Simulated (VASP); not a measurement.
# Cu3Pd (Pm-3m) in VASP: electric field gradients with PBEsol

Aim: the electric field gradients of Cu3Pd with PBEsol.

Program: VASP 6.6.1. These are calculated values, not measurements. Logs are shortened: lines on timing, memory, paths and dates and some standing lists are left out, and cuts for length are marked.

## Step 1: The cell of the first run

It takes space group Pm-3m (No. 221, cubic). Conventional cell: a = 3.655 Å, b = 3.655 Å, c = 3.655 Å, α = 90.00°, β = 90.00°, γ = 90.00°. Cu (site symmetry 4/mmm) has 8 Cu at 2.58 Å and 4 Pd at 2.58 Å within 3.4 Å. Pd (site symmetry m-3m) has 12 Cu at 2.58 Å within 3.4 Å.

## Step 2: Electric field gradients, PBEsol

The input, INCAR:

```
SYSTEM = Cu3Pd
PREC     = Accurate       ! precision mode
ENCUT    = 520            ! plane-wave cutoff, eV
EDIFF    = 1E-8           ! SCF threshold, eV
ISMEAR   = -1             ! smearing method
SIGMA    = 0.15           ! smearing width, eV
LREAL    = .False.        ! projectors in reciprocal space
LASPH    = .True.         ! aspherical terms in the spheres
NELM     = 120            ! most SCF steps
ALGO     = Normal         ! electronic algorithm
ISIF     = 2              ! what is computed and relaxed
LWAVE    = .False.        ! write WAVECAR
LCHARG   = .False.        ! write CHGCAR
GGA      = PS             ! functional
LEFG     = .True.       
NBANDS   = 30             ! bands
GGA_COMPAT= .False.
```

The input, KPOINTS:

```
regular mesh
0
Gamma
  12 12 12
  0 0 0
```

The input, POSCAR:

```
Cu3Pd
1.0
    3.6549484939      0.0000000000      0.0000000000
    0.0000000000      3.6549484939      0.0000000000
    0.0000000000      0.0000000000      3.6549484939
Cu Pd
3 1
Direct
    0.0000000000      0.5000000000      0.5000000000
    0.5000000000      0.0000000000      0.5000000000
    0.5000000000      0.5000000000      0.0000000000
    0.0000000000      0.0000000000      0.0000000000
```

Potentials or basis: VASP PAW PBE potentials, release 64 (Cu, Pd).

The run is started by

```sh
$ cat potpaw_PBE.64/Cu/POTCAR potpaw_PBE.64/Pd/POTCAR > POTCAR
$ mpirun -np 1 vasp_std > vasp.out
```

OUTCAR:

```text
SYSTEM = Cu3Pd
   PREC = Accurate
   ENCUT = 520
   EDIFF = 1E-8
   ISMEAR = -1
   LREAL = .False.
   LASPH = .True.
   NELM = 120
   ISIF = 2
   GGA = PS

 ion  position               nearest neighbor table
   1  0.000  0.500  0.500-   2 2.58   3 2.58   4 2.58   3 2.58   4 2.58   2 2.58   4 2.58   4 2.58
                             2 2.58   3 2.58   3 2.58   2 2.58
   2  0.500  0.000  0.500-   1 2.58   3 2.58   4 2.58   3 2.58   4 2.58   1 2.58   3 2.58   3 2.58
                             1 2.58   4 2.58   4 2.58   1 2.58
   3  0.500  0.500  0.000-   1 2.58   2 2.58   4 2.58   1 2.58   2 2.58   2 2.58   4 2.58   2 2.58
                             1 2.58   4 2.58   1 2.58   4 2.58
   4  0.000  0.000  0.000-   1 2.58   2 2.58   3 2.58   1 2.58   2 2.58   1 2.58   3 2.58   1 2.58
                             2 2.58   3 2.58   2 2.58   3 2.58

  LATTYP: Found a simple cubic cell.
 ALAT       =     3.6549484939

  Lattice vectors:

 A1 = (   3.6549484939,   0.0000000000,   0.0000000000)
 A2 = (   0.0000000000,   3.6549484939,   0.0000000000)
 A3 = (   0.0000000000,   0.0000000000,   3.6549484939)

Analysis of symmetry for initial positions (statically):
=====================================================================
 Subroutine PRICEL returns:
 Original cell was already a primitive cell.

 Routine SETGRP: Setting up the symmetry group for a
 simple cubic supercell.

 Subroutine GETGRP returns: Found 48 space group operations
 (whereof 48 operations were pure point group operations)
 out of a pool of 48 trial point group operations.

The static configuration has the point symmetry O_h .

Analysis of symmetry for dynamics (positions and initial velocities):
=====================================================================
 Subroutine PRICEL returns:
 Original cell was already a primitive cell.

 Routine SETGRP: Setting up the symmetry group for a
 simple cubic supercell.

 Subroutine GETGRP returns: Found 48 space group operations
 (whereof 48 operations were pure point group operations)
 out of a pool of 48 trial point group operations.

The dynamic configuration has the point symmetry O_h .

 Subroutine INISYM returns: Found 48 space group operations
 (whereof 48 operations are pure point group operations),
 and found     1 'primitive' translations

[... 142 lines left out ...]
  free energy    TOTEN  =       -19.33380608 eV

  energy without entropy =      -19.22403147  energy(sigma->0) =      -19.27891878

 E-fermi :   8.2886     XC(G=0): -13.1970

 val. band max:        8.2800153754   @ k =   0.5000   0.5000   0.2500
 cond. band min:       8.3083504507   @ k =   0.5000   0.5000   0.1667
 fundamental gap:      0.0283350754
 Fermi energy:         8.2886466820

 k-point     1 :       0.0000    0.0000    0.0000
  band No.  band energies     occupation
      1      -0.5646      2.00000
      2       2.9551      2.00000
      3       2.9551      2.00000
      4       3.7215      2.00000
      5       3.7215      2.00000
      6       3.7215      2.00000
[... 781 lines left out ...]
     29      20.3951      0.00000
     30      21.2099      0.00000

 [... further k-points ...]

------------------------ aborting loop because EDIFF is reached ----------------------------------------

  FORCE on cell =-STRESS in cart. coord.  units (eV):
  Direction    XX          YY          ZZ          XY          YZ          ZX
  --------------------------------------------------------------------------------------
  -------------------------------------------------------------------------------------
  Total        0.1281397      0.1281397      0.1281397      0.0000000     -0.0000000      0.0000000
  in kB        4.2048496      4.2048496      4.2048496      0.0000000     -0.0000000      0.0000000
  external PRESSURE =       4.2048496 kB  Pullay stress =       0.0000000 kB

 VOLUME and BASIS-vectors are now :
 -----------------------------------------------------------------------------
  energy-cutoff  :      520.00
  volume of cell :       48.83
      direct lattice vectors                 reciprocal lattice vectors
     3.654948494  0.000000000  0.000000000     0.273601667  0.000000000  0.000000000
     0.000000000  3.654948494  0.000000000     0.000000000  0.273601667  0.000000000
     0.000000000  0.000000000  3.654948494     0.000000000  0.000000000  0.273601667

 POSITION                                       TOTAL-FORCE (eV/Angst)
 -----------------------------------------------------------------------------------
      0.00000      1.82747      1.82747         0.000000      0.000000      0.000000
      1.82747      0.00000      1.82747         0.000000      0.000000      0.000000
      1.82747      1.82747      0.00000         0.000000      0.000000      0.000000
      0.00000      0.00000      0.00000         0.000000      0.000000      0.000000
 -----------------------------------------------------------------------------------
    total drift:                                0.000000      0.000000      0.000000

  FREE ENERGIE OF THE ION-ELECTRON SYSTEM (eV)
  ---------------------------------------------------
  free  energy   TOTEN  =       -19.3338060807 eV

  energy  without entropy=      -19.2240314744  energy(sigma->0) =      -19.27891878

 Electric field gradients (V/A^2)
---------------------------------------------------------------------
 ion       V_xx      V_yy      V_zz      V_xy      V_xz      V_yz
---------------------------------------------------------------------
   1      27.472   -13.736   -13.736     0.000    -0.000    -0.000
   2     -13.736    27.472   -13.736    -0.000    -0.000    -0.000
   3     -13.736   -13.736    27.472    -0.000    -0.000    -0.000
   4      -0.000    -0.000     0.000     0.000     0.000     0.000
---------------------------------------------------------------------

 Electric field gradients after diagonalization (V/A^2)
 (convention: |V_zz| > |V_xx| > |V_yy|)
----------------------------------------------------------------------
 ion       V_xx      V_yy      V_zz     asymmetry (V_yy - V_xx)/ V_zz
----------------------------------------------------------------------
   1     -13.736   -13.736    27.472       0.000
   2     -13.736   -13.736    27.472       0.000
   3     -13.736   -13.736    27.472       0.000
   4      -0.000    -0.000     0.000       0.120
----------------------------------------------------------------------

           NMR quadrupolar parameters

 Cq : quadrupolar parameter    Cq=e*Q*V_zz/h
 eta: asymmetry parameters     (V_yy - V_xx)/ V_zz
 Q  : nuclear electric quadrupole moment in mb (millibarn)
----------------------------------------------------------------------
 ion       Cq(MHz)       eta       Q (mb)
----------------------------------------------------------------------
   1       0.066       0.000       1.000
   2       0.066       0.000       1.000
   3       0.066       0.000       1.000
   4       0.000       0.120       1.000
----------------------------------------------------------------------
```

OSZICAR:

```text
N       E                     dE             d eps       ncg     rms          rms(c)
DAV:   1     0.342404586097E+03    0.34240E+03   -0.18829E+04  5296   0.230E+03
DAV:   2     0.818667142167E+01   -0.33422E+03   -0.31678E+03  5082   0.402E+02
DAV:   3    -0.224040294311E+02   -0.30591E+02   -0.29010E+02  5574   0.155E+02
DAV:   4    -0.232296465369E+02   -0.82562E+00   -0.82372E+00  7174   0.306E+01
DAV:   5    -0.232468444824E+02   -0.17198E-01   -0.17195E-01  7606   0.329E+00    0.192E+01
DAV:   6    -0.235008332704E+02   -0.25399E+00   -0.40232E+01  5732   0.175E+02    0.143E+01
DAV:   7    -0.195187058436E+02    0.39821E+01   -0.22218E+01  6484   0.966E+01    0.327E+00
DAV:   8    -0.193593686432E+02    0.15934E+00   -0.85585E-01  7170   0.104E+01    0.162E+00
DAV:   9    -0.193389761994E+02    0.20392E-01   -0.10615E-01  6838   0.342E+00    0.645E-01
DAV:  10    -0.193341948685E+02    0.47813E-02   -0.21659E-02  6698   0.182E+00    0.201E-01
DAV:  11    -0.193338401087E+02    0.35476E-03   -0.11046E-03  8096   0.695E-01    0.789E-02
DAV:  12    -0.193338131012E+02    0.27008E-04   -0.32895E-04  8356   0.263E-01    0.275E-02
DAV:  13    -0.193338079370E+02    0.51643E-05   -0.36458E-05  5994   0.649E-02    0.131E-02
DAV:  14    -0.193338061351E+02    0.18018E-05   -0.64420E-06  7214   0.674E-02    0.378E-03
DAV:  15    -0.193338062128E+02   -0.77687E-07   -0.16715E-06  6704   0.116E-02    0.924E-04
DAV:  16    -0.193338061885E+02    0.24341E-07   -0.10463E-07  6670   0.611E-03    0.912E-04
DAV:  17    -0.193338060783E+02    0.11015E-06   -0.37923E-08  4940   0.448E-03    0.230E-04
DAV:  18    -0.193338060807E+02   -0.23529E-08   -0.23781E-09  3210   0.772E-04
   1 F= -.19333806E+02 E0= -.19278919E+02  d E =-.109775E+00
```

stdout:

```text
POSCAR found type information on POSCAR CuPd
 POSCAR found :  2 types and       4 ions
 scaLAPACK will be used
 -----------------------------------------------------------------------------
|                                                                             |
|                                                                             |
|     You enforced a specific xc type in the INCAR file but a different       |
|     I HOPE YOU KNOW WHAT YOU ARE DOING!                                     |
|                                                                             |
 -----------------------------------------------------------------------------

 LDA part: xc-table for (Slater+PW92), standard interpolation
 POSCAR, INCAR and KPOINTS ok, starting setup
 FFT: planning ... GRIDC
 FFT: planning ... GRID_SOFT
 FFT: planning ... GRID
 WAVECAR not read
 entering main loop
ion   1

ion   2

ion   3

ion   4
```

It took 4.4 min on 1 thread of Intel Xeon 8481C, shared host; peak memory 0.23 GiB.

What came out:

```yaml
Free_energy: -19.3338 eV
Pressure: 0.4 GPa
Band_gap_on_the_k_mesh: zero (an odd number of electrons rules out a gap without spin polarisation)
Largest_electric_field_gradient_by_atom: Cu +27.5; Pd -0.0 V/Å²
```

Levels at points of the mesh, in eV from the Fermi level:
```tsv
k point	band 20	band 21	band 22	band 23	band 24	band 25
(0.00, 0.00, 0.00)	-0.42	-0.42	2.05	2.05	2.05	8.44
(0.50, 0.00, 0.00)	-1.22	-1.22	-0.44	7.08	7.08	7.29
(0.50, 0.50, 0.00)	-1.64	0.03	0.03	1.13	1.27	9.45
(0.50, 0.50, 0.50)	-0.77	-0.77	-0.23	-0.23	-0.23	5.06
```

Electric field gradients, principal values (V/Å²):
```csv
atom,least,middle,greatest (by size)
1 Cu,-13.736,-13.736,27.472
2 Cu,-13.736,-13.736,27.472
3 Cu,-13.736,-13.736,27.472
4 Pd,0.000,0.000,0.000
```

Caveat: without QUAD_EFG the Cq values of the log hold for a quadrupole moment of 1 mb, not for the nuclei; the PAW data sets were made with another functional, which shifts forces and pressure a little.

The gap in the log of VASP goes by the Fermi energy; the results here count the filled bands.